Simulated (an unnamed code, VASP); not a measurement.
YSe: VASP beside the unnamed code

```xyz
2
Lattice="0.0000 2.8168 2.8168 2.8168 0.0000 2.8168 2.8168 2.8168 0.0000" Properties=species:S:1:pos:R:3 pbc="T T T"
Y     0.0000    0.0000    0.0000
Se    2.8168    2.8168    2.8168
```

Change from the starting cell: volume scaled by 0.9405, crystal datasets.

Alike in both runs: task electric field gradients; functional PBE; k mesh 7 × 7 × 7; occupations fermi-dirac, width 0.03 eV; no spin polarisation.

|  | VASP | unnamed code |
| --- | --- | --- |
| version | VASP 6.6.1 | unnamed code |
| potentials or method | VASP PAW PBE potentials, release 64 (Y_sv, Se), cutoff 520 eV | all-electron PAW with datasets made for the crystal, scalar-relativistic |

The unnamed code gave:

| Item | Value |
| --- | --- |
| pressure (GPa) | 6.6 |
| Vzz of the field gradient on the site that differs most (V/Å²) | 0.0 |

What did VASP give for the same quantities?

Pressure (GPa): 6.7; Vzz of the field gradient on the site that differs most (V/Å²): 0.0.

The unnamed code ran all-electron here, so the differences hold the error of VASP's frozen core and of both bases. The unnamed code warned: «gradients_without_spin_orbit».
